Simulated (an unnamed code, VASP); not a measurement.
# ZrO2 (Cubic zirconia) in two plane-wave programs, part 2 of 2

One calculation is typed for both programs; each brings its own data sets. How far apart do they land? The cell is taken from a series of runs on this material, whose earlier steps may have relaxed, scaled, displaced or heated it; both programs get it as it stands.

VASP 6.6.1 and the unnamed code.

So far: Starting point; VASP: zone-centre phonons, LDA.

## (2) VASP: zone-centre phonons, LDA (continued)

Level of this step: LDA; plane waves and PAW (O, Zr_sv) (VASP).

Numbers of over 12 decimals in the logs are rounded to 6 here.

Parts of OUTCAR (step 2):

```text
ion  position               nearest neighbor table
   1  0.250  0.250  0.250-   3 2.18   3 2.18   3 2.18   3 2.18
   2  0.750  0.750  0.750-   3 2.18   3 2.18   3 2.18   3 2.18
   3  0.000  0.000  0.000-   2 2.18   2 2.18   2 2.18   1 2.18   2 2.18   1 2.18   1 2.18   1 2.18

  LATTYP: Found a body centered tetragonal cell.
 ALAT       =     3.5483448783
 C/A-ratio  =     1.4307342308

 Subroutine GETGRP returns: Found 16 space group operations
 (whereof 16 operations were pure point group operations)

The static configuration has the point symmetry D_4h.

 Found     59 irreducible k-points:

   k-points           NKPTS =     59   k-points in BZ     NKDIM =     59   number of bands    NBANDS=     18

   dimension x,y,z NGX =    30 NGY =   30 NGZ =   28
   dimension x,y,z NGXF=    60 NGYF=   60 NGZF=   56

   ENCUT  =  600.0 eV  44.10 Ry    6.64 a.u.   7.13  7.13  7.09*2*pi/ulx,y,z

   NELECT =      24.0000    total number of electrons

 k-points in reciprocal lattice and weights: Automatic mesh
   0.00000000  0.00000000  0.00000000       0.002
   0.12500000 -0.00000000  0.00000000       0.016
   0.25000000 -0.00000000  0.00000000       0.016
   0.37500000 -0.00000000  0.00000000       0.016
   0.50000000 -0.00000000  0.00000000       0.008
   0.12500000  0.12500000  0.00000000       0.004
   0.25000000  0.12500000  0.00000000       0.016
   0.37500000  0.12500000  0.00000000       0.016
   0.50000000  0.12500000  0.00000000       0.016
[...]
-0.37500000  0.12500000  0.50000000       0.008
  -0.25000000  0.25000000  0.50000000       0.004

 average (electrostatic) potential at core
       1 -67.3444       2 -67.3444       3 -75.1731

  Total        0.0562385      0.0562385     -0.9985284      0.0000000      0.0000000      0.0000000
  in kB        2.8192774      2.8192774    -50.0569677      0.0000000      0.0000000      0.0000000
  external PRESSURE =     -14.8061376 kB  Pullay stress =       0.0000000 kB

  energy-cutoff  :      600.00
  volume of cell :       31.96
      direct lattice vectors                 reciprocal lattice vectors
     0.000000000  2.509058725  2.538369240    -0.199277918  0.199277918  0.196976859
     2.509058725  0.000000000  2.538369240     0.199277918 -0.199277918  0.196976859
     2.509058725  2.509058725  0.000000000     0.199277918  0.199277918 -0.196976859

 POSITION                                       TOTAL-FORCE (eV/Angst)
 -----------------------------------------------------------------------------------
      1.25453      1.25453      1.26918         0.000000      0.000000     -0.000000
      3.76359      3.76359      3.80755        -0.000000     -0.000000      0.000000
      0.00000      0.00000      0.00000         0.000000     -0.000000      0.000000
 -----------------------------------------------------------------------------------
    total drift:                                0.000000     -0.000000      0.000000

 MACROSCOPIC STATIC DIELECTRIC TENSOR (including local field effects in DFT)
 ------------------------------------------------------
           5.793498     0.000000     0.000000
           0.000000     5.793498    -0.000000
           0.000000     0.000000     5.874429
 ------------------------------------------------------

 PIEZOELECTRIC TENSOR (including local field effects)  for field in x, y, z        (C/m^2)
          XX          YY          ZZ          XY          YZ          ZX
  --------------------------------------------------------------------------------
  x     0.00000     0.00000     0.00000     0.00000     0.00000     0.00000
  y     0.00000     0.00000     0.00000     0.00000     0.00000     0.00000
  z     0.00000     0.00000     0.00000     0.00000     0.00000     0.00000

 BORN EFFECTIVE CHARGES (including local field effects) (in |e|, cummulative output)
 ---------------------------------------------------------------------------------
 ion    1
    1    -2.85828     0.00000     0.00000
    2     0.00000    -2.85828     0.00000
    3     0.00000     0.00000    -2.89659
 ion    2
    1    -2.85828     0.00000     0.00000
    2     0.00000    -2.85828     0.00000
    3     0.00000     0.00000    -2.89659
 ion    3
    1     5.71657     0.00000     0.00000
    2     0.00000     5.71657     0.00000
    3     0.00000     0.00000     5.79318

 Eigenvectors and eigenvalues of the dynamical matrix
 ----------------------------------------------------

   1 f  =   17.481288 THz   109.838170 2PiTHz  583.112990 cm-1    72.296764 meV
             X         Y         Z           dx          dy          dz
      1.254529  1.254529  1.269185     0.415901    0.571862   -0.000000
      3.763588  3.763588  3.807554    -0.415901   -0.571862    0.000000
      0.000000  0.000000  0.000000    -0.000000   -0.000000    0.000000

   2 f  =   17.481288 THz   109.838170 2PiTHz  583.112990 cm-1    72.296764 meV
             X         Y         Z           dx          dy          dz
      1.254529  1.254529  1.269185     0.571862   -0.415901   -0.000000
      3.763588  3.763588  3.807554    -0.571862    0.415901    0.000000
      0.000000  0.000000  0.000000    -0.000000   -0.000000    0.000000

   3 f  =   16.912661 THz   106.265382 2PiTHz  564.145643 cm-1    69.945114 meV
             X         Y         Z           dx          dy          dz
      1.254529  1.254529  1.269185     0.000000    0.000000    0.707107
      3.763588  3.763588  3.807554    -0.000000    0.000000   -0.707107
      0.000000  0.000000  0.000000    -0.000000   -0.000000    0.000000

   4 f  =    7.805803 THz    49.045304 2PiTHz  260.373547 cm-1    32.282191 meV
             X         Y         Z           dx          dy          dz
      1.254529  1.254529  1.269185     0.608276    0.000000    0.000000
      3.763588  3.763588  3.807554     0.608276    0.000000   -0.000000
      0.000000  0.000000  0.000000    -0.509904   -0.000000    0.000000

   5 f  =    7.805803 THz    49.045304 2PiTHz  260.373547 cm-1    32.282191 meV
             X         Y         Z           dx          dy          dz
      1.254529  1.254529  1.269185    -0.000000    0.608276   -0.000000
      3.763588  3.763588  3.807554    -0.000000    0.608276   -0.000000
      0.000000  0.000000  0.000000     0.000000   -0.509904    0.000000

   6 f  =    7.798664 THz    49.000448 2PiTHz  260.135414 cm-1    32.252666 meV
             X         Y         Z           dx          dy          dz
      1.254529  1.254529  1.269185     0.000000   -0.000000   -0.608006
      3.763588  3.763588  3.807554     0.000000   -0.000000   -0.608006
      0.000000  0.000000  0.000000    -0.000000    0.000000    0.510546

   7 f/i=    0.002777 THz     0.017448 2PiTHz    0.092626 cm-1     0.011484 meV
             X         Y         Z           dx          dy          dz
      1.254529  1.254529  1.269185    -0.358924    0.034275    0.000000
      3.763588  3.763588  3.807554    -0.358924    0.034275    0.000000
      0.000000  0.000000  0.000000    -0.856336    0.081774    0.000000

   8 f/i=    0.002777 THz     0.017448 2PiTHz    0.092626 cm-1     0.011484 meV
             X         Y         Z           dx          dy          dz
      1.254529  1.254529  1.269185    -0.034275   -0.358924   -0.000000
      3.763588  3.763588  3.807554    -0.034275   -0.358924   -0.000000
      0.000000  0.000000  0.000000    -0.081774   -0.856336   -0.000000

   9 f/i=    0.008598 THz     0.054022 2PiTHz    0.286795 cm-1     0.035558 meV
             X         Y         Z           dx          dy          dz
      1.254529  1.254529  1.269185    -0.000000   -0.000000    0.361010
      3.763588  3.763588  3.807554    -0.000000   -0.000000    0.361010
      0.000000  0.000000  0.000000    -0.000000   -0.000000    0.859851

 MACROSCOPIC STATIC DIELECTRIC TENSOR IONIC CONTRIBUTION
 ------------------------------------------------------
          31.307315    -0.000000     0.000000
          -0.000000    31.307315    -0.000000
           0.000000    -0.000000    32.166378
 ------------------------------------------------------

 ELASTIC MODULI CONTR FROM IONIC RELAXATION (kBar)
 Direction    XX          YY          ZZ          XY          YZ          ZX
 --------------------------------------------------------------------------------
 XX           0.0000      0.0000      0.0000      0.0000      0.0000      0.0000
 YY           0.0000      0.0000      0.0000      0.0000      0.0000      0.0000
 ZZ           0.0000      0.0000      0.0000      0.0000      0.0000      0.0000
 XY           0.0000      0.0000      0.0000   -305.8991     -0.0000     -0.0000
 YZ           0.0000      0.0000      0.0000     -0.0000   -313.8606     -0.0000
 ZX           0.0000      0.0000      0.0000     -0.0000     -0.0000   -297.8550
 --------------------------------------------------------------------------------

 PIEZOELECTRIC TENSOR IONIC CONTR  for field in x, y, z        (C/m^2)
          XX          YY          ZZ          XY          YZ          ZX
  --------------------------------------------------------------------------------
  x     0.00000     0.00000     0.00000     0.00000     0.00000     0.00000
  y     0.00000     0.00000     0.00000     0.00000     0.00000    -0.00000
  z     0.00000     0.00000     0.00000     0.00000    -0.00000     0.00000
```

## (3) the unnamed code: zone-centre phonons, LDA

The unnamed code runs on its PAW soft_1 files.

The same cell, functional (in two slightly different forms) and mesh now go to the unnamed code, which takes its cutoff from its data sets.

Contents of input.yaml:

```yaml
crystal:
  lattice:
    - [0.0, 2.5090587254, 2.53836924]
    - [2.5090587254, 0.0, 2.53836924]
    - [2.5090587254, 2.5090587254, 0.0]
  atoms:
    - { symbol: O, position: [0.25, 0.25, 0.25] }
    - { symbol: O, position: [0.75, 0.75, 0.75] }
    - { symbol: Zr, position: [0.0, 0.0, 0.0] }
kpoints:
  mp_grid: { grid: [8, 8, 8] }
hamiltonian:
  xc: lda
  pseudopotentials: { kind: paw, paw: { folder: soft_1 }, xc_functional: pbe }
scf:
  occupations: { method: fixed }
output:
  eigenvalues: true
phonons:
  method: dfpt
  dielectric: true
  rigid_motions: translations
```

On the command line:

```bash
> dft run input.yaml --threads 4 --pin off --max-ram 10240MiB --backend cpu --events-out ev --progress --plain --runs-dir out
```

Output:

```text
Engine: dft, x86_64-unknown-linux-gnu
Pseudopotentials: kind: paw
Pseudopotential: O, paw, valence charge 6, recommended cutoff 420 eV (normal), soft_1/O.paw
Pseudopotential: Zr, paw, valence charge 12, recommended cutoff 420 eV (normal), soft_1/Zr.paw
Functional definition: SPW92
  exchange = slater_x
  correlation = pw_c
Crystal: 3 atoms, lattice volume = 31.960 Å³
Basis set: ecut = 420 eV, 609 PW (Γ), exchange–correlation on 48×48×48 points (8 copies of the dense FFT grid, shifted against one another)
Bands: 16, of which v1, the nominal top of the filled ones, is band 12 counted from 1 (11 counted from 0)
Symmetry: 16 space group operations
k-points: 260 of 512 (irreducible under 1 space group operation, time reversal used)
Non-local potential: O, projectors of the file, l = 0: 2, l = 1: 2, l = 2: 1
Non-local potential: Zr, projectors of the file, l = 0: 3, l = 1: 2, l = 2: 2, l = 3: 1
PAW form: soft (Blöchl's): semilocal exchange-correlation on the pseudo side does not see the compensation charge
PAW frozen core: O, regenerated for the run's functional, and the local potential with it (the file was generated under x = pbe(κ = 0.804, μ = 0.219515), c = pbe(β = 0.066725))
PAW frozen core: Zr, regenerated for the run's functional, and the local potential with it (the file was generated under x = pbe(κ = 0.804, μ = 0.219515), c = pbe(β = 0.066725))
PAW one-centre angular grid: O, 110 points (default); XC on 64 Gauss nodes
PAW one-centre angular grid: Zr, 590 points (default); XC on 64 Gauss nodes
Initial density: superposition of atomic densities (chi_scale 0.1, normalization cell, long waves kept (reshape's long-wave potential 0.00 eV rms))
Initial wavefunctions: pseudopotential atomic-orbital guess
Functional: x = slater, c = lda
SCF iter   1: F=—  HF=-5193.739947 eV  |F-HF|=—  |Δ(HF+E_count)|=         —  Δρ=5.55e-2  dr2=9.09e-1  ethr=3.10e-3  ⟨swp⟩=4.0  Hψ=18371  notcnv=0  defer=520
preconditioner: auto → none  [insulator: Δε(μ)=3.613 eV  Ē_g=17.552 eV  n_scr=14 (ndim 8)  ℏωp=30.8 eV  f_vac=0.000  ε∞_Penn≈4.1]
SCF iter   2: F=—  HF=-5193.599105 eV  |F-HF|=—  |Δ(HF+E_count)|=   1.41e-1  Δρ=3.57e-2  dr2=2.15e-1  ethr=3.10e-3  ⟨swp⟩=2.8  Hψ=8707  notcnv=0  defer=520
SCF iter   3: F=—  HF=-5193.590454 eV  |F-HF|=—  |Δ(HF+E_count)|=   8.65e-3  Δρ=1.68e-2  dr2=1.02e-1  ethr=8.96e-4  ⟨swp⟩=2.0  Hψ=6653  notcnv=0  defer=520
SCF iter   4: F=—  HF=-5193.573630 eV  |F-HF|=—  |Δ(HF+E_count)|=   1.68e-2  Δρ=2.51e-3  dr2=9.16e-4  ethr=4.23e-4  ⟨swp⟩=2.0  Hψ=6306  notcnv=0  defer=520
SCF iter   5: F=—  HF=-5193.574040 eV  |F-HF|=—  |Δ(HF+E_count)|=   4.10e-4  Δρ=3.08e-4  dr2=1.18e-5  ethr=3.81e-6  ⟨swp⟩=2.0  Hψ=8033  notcnv=0  defer=520
SCF iter   6: F=—  HF=-5193.574044 eV  |F-HF|=—  |Δ(HF+E_count)|=   4.26e-6  Δρ=7.64e-5  dr2=2.50e-6  ethr=4.90e-8  ⟨swp⟩=2.0  Hψ=7038  notcnv=0  defer=45
SCF iter   7: F=—  HF=-5193.574045 eV  |F-HF|=—  |Δ(HF+E_count)|=   3.30e-7  Δρ=1.51e-5  dr2=9.76e-8  ethr=1.04e-8  ⟨swp⟩=2.9  Hψ=7412  notcnv=0
SCF iter   8: F=—  HF=-5193.574045 eV  |F-HF|=—  |Δ(HF+E_count)|=   2.75e-8  Δρ=1.53e-6  dr2=9.49e-10  ethr=4.06e-10  ⟨swp⟩=2.9  Hψ=7828  notcnv=0
SCF iter   9: F=-5193.574045 eV  HF=-5193.574045 eV  |F-HF|=1.82e-12  |Δ(HF+E_count)|=  2.82e-10  Δρ=1.07e-7  dr2=4.52e-12  ethr=1.00e-12  ⟨swp⟩=8.3  Hψ=24184  notcnv=0
SCF 1 converged in 9 iterations: F = -5193.574045 eV  dr2 = 4.52e-12
  greatest PAW one-centre occupation: 0.994 electrons in one spin orbital (limit 2), on the Zr atom at site 2 (counted from 0), in its partial waves of l = 0
NSCF: frozen V_eff on 3 k-points
DFPT response loops at Γ: preconditioner auto → none (the input reference at scf.mixing.eps_inf says where Resta's filter doesn't serve); β = 0.50; Broyden in place of MSR1
SCF converged after 9 iterations
Free energy (F): -5193.574045 eV
Harris-Foulkes:  -5193.574045 eV  (|F-HF|=1.82e-12)
Internal energy: -5193.574045 eV  (E = F + TS)
E sigma→0 (E₀):  -5193.574045 eV
Fermi energy:    12.292663 eV
--- Per-component energies (eV) ---
  E_band       = -56.614804
  E_kinetic    = 655.762091
  E_local      = -1091.336523  (includes V_loc(G=0)·N_el)
  E_nonlocal   = 184.425849
  E_hartree    = 373.504431
  E_xc         = -297.026055
  E_vxc        = -366.971264  (∫ρ·V_xc dr)
  E_paw        = -3161.819489  (= ΣΔE_a)
  E_vpaw       = -185.505420  (= ΣTr[D̂ρ^β])
  E_aug_tail   = 0.001586  (compensation charges beyond the density's cutoff)
  E_ewald      = -1857.650177
  E_core_change = 0.564243  (= ΣΔE_core)
  E_smearing   = -0.000000  (= −TS)
  E_closure    = -0.000000  (closes the sum)
  Σ components = -5193.574045   (vs F -5193.574045, Δ=0.00e0)
--- Band table (eV; the first three rows and the last of 260) ---
  k-point 0: bands = [... 8 lower, 6.7964, 11.5949, 11.7463, 11.7463, 15.5194, 15.6393, 18.8533, 22.0166]
  k-point 1: bands = [... 8 lower, 7.2394, 11.2683, 11.4014, 11.4419, 15.8436, 15.9450, 19.3204, 21.4519]
  k-point 2: bands = [... 8 lower, 8.2896, 10.5658, 10.8601, 10.9177, 16.3183, 16.3650, 19.1934, 21.3103]
  k-point 259: bands = [... 8 lower, 9.6245, 9.7095, 10.5664, 10.5701, 16.2504, 16.2982, 18.6564, 21.0465]
--- Phonons (Γ-DFPT): 4 representative perturbations + reference, on 260 of 512 k-points (Σ response iterations 12) ---
  k mesh reduced under 1 symmetry operation, with k and −k counted as one. Each operation leaves every solved perturbation unchanged. A smaller set is not considered because the run solves the response to a homogeneous field
  ASR residual: 9.070e-5 → 0.000e0 eV/Å²; symmetrization residual: 1.601e-6 eV/Å²
  ASR residual per site (eV/Å²): 3.29e-5 3.29e-5 9.07e-5
  Γ frequencies (cm⁻¹): 0.00 0.00 0.00 254.17 254.96 254.96 561.55 580.74 580.74
  ε∞ (high-frequency dielectric tensor):
        5.783137     0.000000     0.000000
        0.000000     5.783137     0.000000
        0.000000     0.000000     5.863506
  ε⁰ (static dielectric tensor: ions relaxed, cell fixed):
       38.456467     0.000000    -0.000000
        0.000000    38.456467     0.000000
       -0.000000     0.000000    39.631257
  ε⁰ − ε∞ (ionic part):
       32.673330     0.000000    -0.000000
        0.000000    32.673330     0.000000
       -0.000000     0.000000    33.767751
  softest optical mode at Γ: 254.17 cm⁻¹; the repairs (sum rule, projections) moved no ω² at Γ by more than (0.90 cm⁻¹)²
  Born effective charges Z* (e; rows j = field, columns β = displacement):
    site 0:
        -2.85820    0.00000    0.00000
         0.00000   -2.85820   -0.00000
         0.00000    0.00000   -2.89678
    site 1:
        -2.85820    0.00000    0.00000
         0.00000   -2.85820   -0.00000
         0.00000    0.00000   -2.89678
    site 2:
         5.71641    0.00000    0.00000
         0.00000    5.71641    0.00000
         0.00000    0.00000    5.79355
  Z* charge neutrality: 2.253e-6 e pre-enforcement
  k-mesh period / interband length: 28.6 Å / 1.39 Å = 20.59 at k = (0.0000, 0.0000, 0.0000), direct gap 3.773 eV — 14 or more, which is no proof of convergence
  optical modes at Γ without the LO–TO term, one row a degenerate level:
      ω (cm⁻¹)  modes    IR ((D/Å)²/amu)
        254.17      1            32.6897
        254.96      2            63.6499
        561.55      1             0.0000
        580.74      2             0.0000
  optical modes at Γ + LO–TO along q̂ = [1.0000, 0.0000, 0.0000]:
      ω (cm⁻¹)  modes    IR ((D/Å)²/amu)
        254.17      1            32.6897
        254.96      1            31.8249
[...]
optical modes at Γ + LO–TO along q̂ = [0.0000, 1.0000, 0.0000]:
      ω (cm⁻¹)  modes    IR ((D/Å)²/amu)
[...]
254.96      1            31.8249
        561.55      1             0.0000
        580.74      2             0.0000
        657.46      1            31.8249
  optical modes at Γ + LO–TO along q̂ = [0.0000, 0.0000, 1.0000]:
      ω (cm⁻¹)  modes    IR ((D/Å)²/amu)
        254.96      2            63.6499
        561.55      1             0.0000
        580.74      2             0.0000
        660.80      1            32.6897
```

The job ended after 76 s (4 threads of Intel Xeon at 2.50GHz (Skylake/Cascade Lake), shared host; peak memory 0.78 GiB).

## (4) Side by side

Known differences besides the potentials themselves: fixed occupations in the unnamed code, narrow Gaussian smearing in VASP; the cutoff is 420 eV in the unnamed code and 600 eV in VASP; VASP's log shows a relativistic correction to its local exchange, the unnamed code's none. Total energies have different zeros and are not compared.

Both answers:

| quantity | unnamed code | VASP | difference |
| --- | --- | --- | --- |
| ε∞ xx | 5.78 | 5.79 | -0.18 % |
| ε∞ yy | 5.78 | 5.79 | -0.18 % |
| ε∞ zz | 5.86 | 5.87 | -0.19 % |
| Born charge of O1 (mean of the diagonal) (e) | -2.87 | -2.87 | 0.00 |
| Born charge of Zr3 (mean of the diagonal) (e) | 5.74 | 5.74 | 0.00 |
| optical mode 1 (cm⁻¹) | 254.2 | 260.1 | -2.29 % |
| optical mode 2 to 3 (cm⁻¹) | 255.0 | 260.4 | -2.08 % |
| optical mode 4 (cm⁻¹) | 561.5 | 564.1 | -0.46 % |
| optical mode 5 to 6 (cm⁻¹) | 580.7 | 583.1 | -0.41 % |

Modes are paired by rising frequency, not by their patterns, so a pair may set unlike modes beside each other; they are those without the splitting of longitudinal modes.

## (5) Results

| Property | Result |
| --- | --- |
| r.m.s. difference of the optical zone-centre modes, each program's sorted by frequency (zone-centre phonons, LDA) | 4.3 cm⁻¹ |
| difference in optical mode 1 (zone-centre phonons, LDA) | -2.3 % |

The r.m.s. difference of the optical zone-centre modes, each program's sorted by frequency is 4.3 cm⁻¹ (zone-centre phonons, LDA). Among the rows given in per cent, the largest difference of the zone-centre phonons, LDA pair is in optical mode 1, -2.3 %. Such differences can come from data sets, numerical settings and the points named under the comparisons, not from the functional's error against experiment.

[Lines on the potential files, build, host, timing and source positions are cut from VASP's logs without a mark.]

[Logs are printed without paths, hosts, clocks, repeated set-up lines and the standing remarks that a program may print on its own settings, such as how far it seeks lower states.]

[Hosts, paths, dates, database ids (printed as entryN), source tags and the programs' standing remarks are cut or masked in the printed files.]

[VASP runs that did not converge can be left out without a line of their own.]
